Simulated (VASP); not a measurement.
# TiSb2: the relaxed cell at several levels of theory, part 2 of 3

Aim: relax TiSb2 at several levels of theory and compare the cells. The starting structure is a measured crystal structure from the Crystallography Open Database. The first relaxation on each setting starts from this cell expanded by 3 % in volume.

VASP 6.6.1.

Results so far: PBEsol 20.97 Å³ an atom; LDA 20.49 Å³ an atom.

## (4) Relaxation with PBE

Level of this step: PBE; plane waves and PAW (Sb, Ti_sv) (VASP).

PBE, the usual starting point, adds the gradient of the density.

The input, INCAR:

```
SYSTEM = TiSb2
PREC = Accurate
ENCUT = 450
EDIFF = 1E-06
NELM = 100
ISMEAR = 1
SIGMA = 0.15
LREAL = .FALSE.
ALGO = Normal
GGA = PE
NBANDS = 28
LASPH = .TRUE.
LORBIT = 11
LWAVE = .FALSE.
LCHARG = .FALSE.
KPAR = 8
IBRION = 2
NSW = 50
ISIF = 3
EDIFFG = -0.006
```

The input, POSCAR:

```
TiSb2
1.0
   -3.3593367955      3.3593367955      2.9322998895
    3.3593367955     -3.3593367955      2.9322998895
    3.3593367955      3.3593367955     -2.9322998895
Sb Ti
4 2
Direct
    0.8484100000      0.6515900000      0.5000000000
    0.3484100000      0.8484100000      0.1968200000
    0.1515900000      0.3484100000      0.5000000000
    0.6515900000      0.1515900000      0.8031800000
    0.7500000000      0.7500000000      0.0000000000
    0.2500000000      0.2500000000      0.0000000000
```

The input, KPOINTS:

```
Automatic mesh
0
Gamma
8 8 8
0 0 0
```

The projector-augmented-wave data sets are Sb and Ti_sv (PBE family, release 64).

Started as:

```
$ mpirun -np 8 vasp_std
```

The program printed:

```text
[banner, memory and clock lines left out]
running    8 mpi-ranks, on    1 nodes
[...]
[... a notice as in an earlier step ...]

 LDA part: xc-table for (Slater+PW92), standard interpolation
 POSCAR, INCAR and KPOINTS ok, starting setup
[...]
entering main loop
       N       E                     dE             d eps       ncg     rms          rms(c)
DAV:   1     0.403843472241E+03    0.40384E+03   -0.18126E+04  3344   0.136E+03
DAV:   2     0.155234494459E+02   -0.38832E+03   -0.37975E+03  3488   0.397E+02
DAV:   3    -0.323617919895E+02   -0.47885E+02   -0.46952E+02  5456   0.122E+02
DAV:   4    -0.369037735401E+02   -0.45420E+01   -0.45104E+01  5208   0.322E+01
[...]
DAV:  12    -0.345723003975E+02    0.19738E-04   -0.20642E-04  4700   0.828E-02    0.611E-03
DAV:  13    -0.345722969773E+02    0.34202E-05   -0.10022E-05  4432   0.256E-02    0.368E-03
DAV:  14    -0.345722973218E+02   -0.34447E-06   -0.70224E-07  2524   0.450E-03
   1 F= -.34572297E+02 E0= -.34573329E+02  d E =-.345723E+02
[... from here on, the cycles between the ionic steps are left out ...]
   2 F= -.34578705E+02 E0= -.34579704E+02  d E =-.640754E-02
   3 F= -.34578729E+02 E0= -.34579730E+02  d E =-.643120E-02
   4 F= -.34580295E+02 E0= -.34581324E+02  d E =-.156672E-02
   5 F= -.34580309E+02 E0= -.34581336E+02  d E =-.158005E-02
[...]
reached required accuracy - stopping structural energy minimisation
```

Wall time 63 s (8 MPI ranks of Intel Xeon 6975P-C (Granite Rapids), shared host); peak memory 3 GiB.

OUTCAR, selected parts (step 4):

```text
  Total        0.0052733      0.0052733     -0.0056491      0.0000000      0.0000000     -0.0000000
  in kB        0.0643942      0.0643942     -0.0689833      0.0000000      0.0000000     -0.0000000
  external PRESSURE =       0.0199351 kB  Pullay stress =       0.0000000 kB

 POSITION                                       TOTAL-FORCE (eV/Angst)
 -----------------------------------------------------------------------------------
      1.02667      2.33455      2.90332        -0.000778      0.000778      0.000000
      2.33455     -1.02667      2.90332         0.000778      0.000778      0.000000
      2.33455      1.02667      0.00000         0.000778     -0.000778     -0.000000
      1.02667      4.38788      0.00000        -0.000778     -0.000778     -0.000000
      0.00000      0.00000      4.35498         0.000000      0.000000      0.000000
      0.00000      0.00000      1.45166         0.000000     -0.000000      0.000000
 -----------------------------------------------------------------------------------
    total drift:                               -0.000000     -0.000000      0.000000

  FREE ENERGIE OF THE ION-ELECTRON SYSTEM (eV)
  ---------------------------------------------------
  free  energy   TOTEN  =       -34.5803085770 eV

  energy  without entropy=      -34.5833920515  energy(sigma->0) =      -34.58133640

[... 2 parts as in an earlier step ...]

[... 2 further parts left out ...]
[key lines of the parts left out:]
E-fermi :   9.5269
```

With PBE the relaxed cell holds 21.867 Å³ an atom, +2.10 % against the measured cell, with a = 6.722 Å and c = 5.807 Å. That is +4.30 % from PBEsol.

## (5) Relaxation with PBEsol + D3(BJ)

D3 with Becke-Johnson damping keeps a finite attraction at short range. This run starts from the cell of an earlier relaxation, which isn't shown; the restart sets up the plane waves anew.

Edit INCAR of step 4 so:

```diff
@@ -9,3 +9,4 @@
 ALGO = Normal
-GGA = PE
+GGA = PS
+IVDW = 12
 NBANDS = 28
```

The input, POSCAR:

```
TiSb2
1.0
   -3.2731856342      3.2731856342      2.8025560919
    3.2731856342     -3.2731856342      2.8025560919
    3.2731856342      3.2731856342     -2.8025560919
Sb Ti
4 2
Direct
    0.8466210050      0.6533789950      0.5000000000
    0.3466210050      0.8466210050      0.1932420100
    0.1533789950      0.3466210050      0.5000000000
    0.6533789950      0.1533789950      0.8067579900
    0.7500000000      0.7500000000      0.0000000000
    0.2500000000      0.2500000000      0.0000000000
```

KPOINTS is that of step 4.

Started as:

```
$ mpirun -np 8 vasp_std
```

The program printed:

```text
[banner, memory and clock lines left out]
running    8 mpi-ranks, on    1 nodes
[...]
[... a notice as in an earlier step ...]

 [... a notice as in an earlier step ...]

 LDA part: xc-table for (Slater+PW92), standard interpolation
 POSCAR, INCAR and KPOINTS ok, starting setup
[...]
entering main loop
       N       E                     dE             d eps       ncg     rms          rms(c)
DAV:   1     0.414413189520E+03    0.41441E+03   -0.18115E+04  3360   0.139E+03
DAV:   2     0.134625892215E+02   -0.40095E+03   -0.39184E+03  3492   0.409E+02
DAV:   3    -0.351336694521E+02   -0.48596E+02   -0.47543E+02  5448   0.124E+02
DAV:   4    -0.396805779264E+02   -0.45469E+01   -0.45238E+01  5156   0.330E+01
[...]
DAV:  11    -0.376425174982E+02    0.51922E-04   -0.77216E-04  4560   0.233E-01    0.540E-02
DAV:  12    -0.376425099195E+02    0.75787E-05   -0.10155E-04  4832   0.652E-02    0.701E-03
DAV:  13    -0.376425093791E+02    0.54035E-06   -0.36234E-06  3916   0.131E-02
[...]
DAV:   5    -0.376391710582E+02   -0.37356E-05   -0.19579E-05  4948   0.200E-02    0.718E-03
DAV:   6    -0.376391725870E+02   -0.15288E-05   -0.10718E-06  2604   0.587E-03    0.452E-03
DAV:   7    -0.376391745889E+02   -0.20018E-05   -0.38079E-06  4216   0.788E-03    0.125E-03
DAV:   8    -0.376391747604E+02   -0.17158E-06   -0.33847E-07  2100   0.333E-03
   2 F= -.41411331E+02 E0= -.41411994E+02  d E =-.248638E-05
 trial-energy change:   -0.000002  1 .order   -0.000003   -0.000037    0.000030
 step:   0.5511(harm=  0.5511)  dis= 0.00006  next Energy=   -41.411339 (dE=-0.103E-04)
[...]
N       E                     dE             d eps       ncg     rms          rms(c)
DAV:   1    -0.376407399294E+02   -0.15653E-02   -0.14417E-03  4896   0.387E-01    0.665E-02
DAV:   2    -0.376407125687E+02    0.27361E-04   -0.79790E-04  5056   0.208E-01    0.282E-02
DAV:   3    -0.376406839818E+02    0.28587E-04   -0.21130E-04  4680   0.819E-02    0.140E-02
DAV:   4    -0.376406804143E+02    0.35675E-05   -0.18292E-05  4704   0.317E-02    0.359E-03
DAV:   5    -0.376406806287E+02   -0.21444E-06   -0.40310E-06  3532   0.906E-03
   3 F= -.41411338E+02 E0= -.41412002E+02  d E =-.940420E-05
[...]
reached required accuracy - stopping structural energy minimisation
```

The job ended after 46 s (8 MPI ranks; peak memory 3 GiB).

OUTCAR, selected parts (step 5):

```text
 Edisp (eV)   -3.77216

 Edisp (eV)   -3.77066

  Total       0.02617     0.02617     0.00748     0.00000     0.00000     0.00000
  in kB       0.34934     0.34934     0.09988     0.00000     0.00000     0.00000
  external pressure =        0.27 kB  Pullay stress =        0.00 kB

 POSITION                                       TOTAL-FORCE (eV/Angst)
 -----------------------------------------------------------------------------------
      1.00390      2.26891      2.80187        -0.001170      0.001170      0.000000
      2.26891     -1.00390      2.80187         0.001170      0.001170     -0.000000
      2.26891      1.00390      0.00000         0.001170     -0.001170      0.000000
      1.00390      4.27672     -0.00000        -0.001170     -0.001170      0.000000
      0.00000      0.00000      4.20280         0.000000     -0.000000      0.000000
      0.00000      0.00000      1.40093         0.000000     -0.000000      0.000000
 -----------------------------------------------------------------------------------
    total drift:                               -0.000000     -0.000000      0.000000

  FREE ENERGIE OF THE ION-ELECTRON SYSTEM (eV)
  ---------------------------------------------------
  free  energy   TOTEN  =       -41.4113376396 eV

  energy  without entropy=      -41.4133314413  energy(sigma->0) =      -41.41200224

[... 2 parts as in an earlier step ...]

[... 2 further parts left out ...]
[key lines of the parts left out:]
E-fermi :  10.6139
```

With PBEsol + D3(BJ) the relaxed cell holds 20.008 Å³ an atom, -6.59 % against the measured cell, with a = 6.546 Å and c = 5.604 Å. That is -4.57 % from PBEsol.

## (6) Relaxation with r2SCAN

r2SCAN adds the kinetic-energy density, costs more than a GGA and is run with LASPH. This run starts from the cell of an earlier relaxation, which isn't shown; the restart sets up the plane waves anew.

Edit INCAR of step 5 so:

```diff
@@ -9,6 +9,5 @@
 ALGO = Normal
-GGA = PS
-IVDW = 12
+METAGGA = R2SCAN
+LASPH = .TRUE.
 NBANDS = 28
-LASPH = .TRUE.
 LORBIT = 11
```

The input, POSCAR:

```
TiSb2
1.0
   -3.3489132453      3.3489132453      2.9033530606
    3.3489132453     -3.3489132453      2.9033530606
    3.3489132453      3.3489132453     -2.9033530606
Sb Ti
4 2
Direct
    0.8481293349      0.6518706651      0.5000000000
    0.3481293349      0.8481293349      0.1962586699
    0.1518706651      0.3481293349      0.5000000000
    0.6518706651      0.1518706651      0.8037413301
    0.7500000000      0.7500000000      0.0000000000
    0.2500000000      0.2500000000      0.0000000000
```

KPOINTS is that of step 5.

Started as:

```
$ mpirun -np 8 vasp_std
```

The program printed:

```text
[banner, memory and clock lines left out]
running    8 mpi-ranks, on    1 nodes
[...]
[... a notice as in an earlier step ...]

 [... a notice as in an earlier step ...]

 LDA part: xc-table for (None), standard interpolation
 POSCAR, INCAR and KPOINTS ok, starting setup
[...]
entering main loop
       N       E                     dE             d eps       ncg     rms          rms(c)
DAV:   1     0.322342838386E+03    0.32234E+03   -0.18706E+04  3344   0.142E+03
DAV:   2    -0.846561178500E+02   -0.40700E+03   -0.39822E+03  3512   0.415E+02
DAV:   3    -0.135454776434E+03   -0.50799E+02   -0.49834E+02  5456   0.128E+02
DAV:   4    -0.140940499624E+03   -0.54857E+01   -0.54465E+01  5216   0.357E+01
[...]
DAV:  13    -0.131215450275E+03   -0.68182E-05   -0.26310E-05  4608   0.374E-02    0.145E-02
DAV:  14    -0.131215447655E+03    0.26202E-05   -0.11743E-05  4144   0.190E-02    0.329E-03
DAV:  15    -0.131215448591E+03   -0.93561E-06   -0.76350E-07  2364   0.689E-03
   1 F= -.13121545E+03 E0= -.13121618E+03  d E =-.131215E+03
[...]
reached required accuracy - stopping structural energy minimisation
```

Run time: 65 s. Hardware: 8 MPI ranks; peak memory 3 GiB.

OUTCAR, selected parts (step 6):

```text
  Total        0.0093081      0.0093081     -0.0072043      0.0000000      0.0000000     -0.0000000
  in kB        0.1144992      0.1144992     -0.0886205      0.0000000      0.0000000     -0.0000000
  external PRESSURE =       0.0467926 kB  Pullay stress =       0.0000000 kB

 POSITION                                       TOTAL-FORCE (eV/Angst)
 -----------------------------------------------------------------------------------
      1.01720      2.33171      2.90335        -0.003111      0.003111      0.000000
      2.33171     -1.01720      2.90335         0.003111      0.003111     -0.000000
      2.33171      1.01720      0.00000         0.003111     -0.003111      0.000000
      1.01720      4.36612      0.00000        -0.003111     -0.003111      0.000000
      0.00000      0.00000      4.35503        -0.000000      0.000000     -0.000000
      0.00000      0.00000      1.45168        -0.000000      0.000000     -0.000000
 -----------------------------------------------------------------------------------
    total drift:                               -0.000000     -0.000000      0.000000

  FREE ENERGIE OF THE ION-ELECTRON SYSTEM (eV)
  ---------------------------------------------------
  free  energy   TOTEN  =      -131.2154485905 eV

  energy  without entropy=     -131.2176380208  energy(sigma->0) =     -131.21617840

[... 2 parts as in an earlier step ...]

[... 2 further parts left out ...]
[key lines of the parts left out:]
E-fermi :   9.6079
```

With r2SCAN the relaxed cell holds 21.708 Å³ an atom, +1.35 % against the measured cell, with a = 6.698 Å and c = 5.807 Å. That is +3.54 % from PBEsol.

## (7) Relaxation with PBEsol+U (Ti d 4 eV)

The U is chosen by hand, not computed for this crystal, and pushes the named shell towards whole occupations. This run starts from the cell of an earlier relaxation, which isn't shown; the restart sets up the plane waves anew.

Edit INCAR of step 6 so:

```diff
@@ -9,5 +9,12 @@
 ALGO = Normal
-METAGGA = R2SCAN
+GGA = PS
+NBANDS = 28
+LDAU = .TRUE.
+LDAUTYPE = 2
+LDAUL = -1 2
+LDAUU = 0 4
+LDAUJ = 0 0
+LDAUPRINT = 1
 LASPH = .TRUE.
-NBANDS = 28
+LMAXMIX = 4
 LORBIT = 11
```

The input, POSCAR:

```
TiSb2
1.0
   -3.3560752156      3.3560752156      2.8771415539
    3.3560752156     -3.3560752156      2.8771415539
    3.3560752156      3.3560752156     -2.8771415539
Sb Ti
4 2
Direct
    0.8484708583      0.6515291417      0.5000000000
    0.3484708583      0.8484708583      0.1969417165
    0.1515291417      0.3484708583      0.5000000000
    0.6515291417      0.1515291417      0.8030582835
    0.7500000000      0.7500000000      0.0000000000
    0.2500000000      0.2500000000      0.0000000000
```

KPOINTS is that of step 6.

Started as:

```
$ mpirun -np 8 vasp_std
```

The program printed:

```text
[... set-up lines as in an earlier step ...]
 entering main loop
       N       E                     dE             d eps       ncg     rms          rms(c)
DAV:   1     0.409779099955E+03    0.40978E+03   -0.17959E+04  3328   0.137E+03
DAV:   2     0.181026418053E+02   -0.39168E+03   -0.38332E+03  3504   0.401E+02
DAV:   3    -0.310222505511E+02   -0.49125E+02   -0.48192E+02  5476   0.124E+02
DAV:   4    -0.356001898458E+02   -0.45779E+01   -0.45528E+01  5120   0.328E+01
[...]
DAV:  13    -0.315761334923E+02    0.76012E-05   -0.17562E-04  4600   0.958E-02    0.859E-03
DAV:  14    -0.315761350096E+02   -0.15173E-05   -0.11545E-05  4260   0.173E-02    0.483E-03
DAV:  15    -0.315761353201E+02   -0.31048E-06   -0.35508E-07  2396   0.525E-03
   1 F= -.31576135E+02 E0= -.31577025E+02  d E =-.315761E+02
[...]
reached required accuracy - stopping structural energy minimisation
```

Run time: 22 s. Hardware: 8 MPI ranks; peak memory 2.9 GiB; 2.7 min of CPU time.

From OUTCAR (step 7):

```text
  Total       -0.0202254     -0.0202254     -0.0193743      0.0000000      0.0000000     -0.0000000
  in kB       -0.2499897     -0.2499897     -0.2394701      0.0000000      0.0000000     -0.0000000
  external PRESSURE =      -0.2464832 kB  Pullay stress =       0.0000000 kB

 POSITION                                       TOTAL-FORCE (eV/Angst)
 -----------------------------------------------------------------------------------
      1.01709      2.33899      2.87714        -0.002019      0.002019      0.000000
      2.33899     -1.01709      2.87714         0.002019      0.002019     -0.000000
      2.33899      1.01709      0.00000         0.002019     -0.002019     -0.000000
      1.01709      4.37316     -0.00000        -0.002019     -0.002019      0.000000
      0.00000      0.00000      4.31571        -0.000000      0.000000     -0.000000
      0.00000      0.00000      1.43857        -0.000000     -0.000000     -0.000000
 -----------------------------------------------------------------------------------
    total drift:                               -0.000000     -0.000000      0.000000

  FREE ENERGIE OF THE ION-ELECTRON SYSTEM (eV)
  ---------------------------------------------------
  free  energy   TOTEN  =       -31.5761353201 eV

  energy  without entropy=      -31.5788052606  energy(sigma->0) =      -31.57702530

[... 2 parts as in an earlier step ...]

[... 2 further parts left out ...]
[key lines of the parts left out:]
E-fermi :   9.7153
```

With PBEsol+U (Ti d 4 eV) the relaxed cell holds 21.604 Å³ an atom, +0.87 % against the measured cell, with a = 6.712 Å and c = 5.754 Å. That is +3.04 % from PBEsol.

## (8) Relaxation with LDA+U (Ti d 4 eV)

This run starts from the cell of an earlier relaxation, which isn't shown; the restart sets up the plane waves anew.

Edit INCAR of step 7 so:

```diff
@@ -9,3 +9,3 @@
 ALGO = Normal
-GGA = PS
+GGA = CA
 NBANDS = 28
```

The input, POSCAR:

```
TiSb2
1.0
   -3.3282164724      3.3282164724      2.8586674019
    3.3282164724     -3.3282164724      2.8586674019
    3.3282164724      3.3282164724     -2.8586674019
Sb Ti
4 2
Direct
    0.8481426738      0.6518573262      0.5000000000
    0.3481426738      0.8481426738      0.1962853476
    0.1518573262      0.3481426738      0.5000000000
    0.6518573262      0.1518573262      0.8037146524
    0.7500000000      0.7500000000      0.0000000000
    0.2500000000      0.2500000000      0.0000000000
```

KPOINTS is that of step 7.

Potentials, in the order of the species: Sb and Ti_sv (LDA family, release 64).

Started as:

```
$ mpirun -np 8 vasp_std
```

The program printed:

```text
[... set-up lines as in an earlier step ...]
 entering main loop
       N       E                     dE             d eps       ncg     rms          rms(c)
DAV:   1     0.421934753036E+03    0.42193E+03   -0.17903E+04  3320   0.137E+03
DAV:   2     0.162978708905E+02   -0.40564E+03   -0.39677E+03  3584   0.402E+02
DAV:   3    -0.321617642030E+02   -0.48460E+02   -0.47598E+02  5396   0.123E+02
DAV:   4    -0.366681491625E+02   -0.45064E+01   -0.44810E+01  5128   0.325E+01
[...]
DAV:  12    -0.329990554093E+02   -0.20206E-04   -0.82840E-04  4836   0.168E-01    0.373E-02
DAV:  13    -0.329990483061E+02    0.71032E-05   -0.12704E-04  4604   0.848E-02    0.664E-03
DAV:  14    -0.329990488094E+02   -0.50330E-06   -0.56364E-06  4144   0.134E-02
   1 F= -.32999049E+02 E0= -.33000008E+02  d E =-.329990E+02
[...]
reached required accuracy - stopping structural energy minimisation
```

Elapsed: 19 s, on 8 MPI ranks; peak memory 2.5 GiB.

Parts of OUTCAR (step 8):

```text
  Total       -0.0048180     -0.0048180     -0.0283286      0.0000000      0.0000000     -0.0000000
  in kB       -0.0609439     -0.0609439     -0.3583344      0.0000000      0.0000000     -0.0000000
  external PRESSURE =      -0.1600740 kB  Pullay stress =       0.0000000 kB

 POSITION                                       TOTAL-FORCE (eV/Angst)
 -----------------------------------------------------------------------------------
      1.01083      2.31739      2.85867        -0.001152      0.001152     -0.000000
      2.31739     -1.01083      2.85867         0.001152      0.001152      0.000000
      2.31739      1.01083      0.00000         0.001152     -0.001152      0.000000
      1.01083      4.33904      0.00000        -0.001152     -0.001152     -0.000000
      0.00000      0.00000      4.28800         0.000000     -0.000000      0.000000
      0.00000      0.00000      1.42933        -0.000000     -0.000000      0.000000
 -----------------------------------------------------------------------------------
    total drift:                               -0.000000     -0.000000      0.000000

  FREE ENERGIE OF THE ION-ELECTRON SYSTEM (eV)
  ---------------------------------------------------
  free  energy   TOTEN  =       -32.9990488094 eV

  energy  without entropy=      -33.0019277665  energy(sigma->0) =      -33.00000846

[... 2 parts as in an earlier step ...]

[... 2 further parts left out ...]
[key lines of the parts left out:]
E-fermi :  10.0271
```

With LDA+U (Ti d 4 eV) the relaxed cell holds 21.110 Å³ an atom, -1.44 % against the measured cell, with a = 6.656 Å and c = 5.717 Å. That is +0.69 % from PBEsol.

(Continued in part 3 of 3.)

[Lines on the potential files, build, host, timing and source positions are cut from VASP's logs without a mark.]

[Logs are printed without paths, hosts, clocks, repeated set-up lines and the standing remarks that a program may print on its own settings, such as how far it seeks lower states.]

[Hosts, paths, dates, database ids (printed as entryN), source tags and the programs' standing remarks are cut or masked in the printed files.]
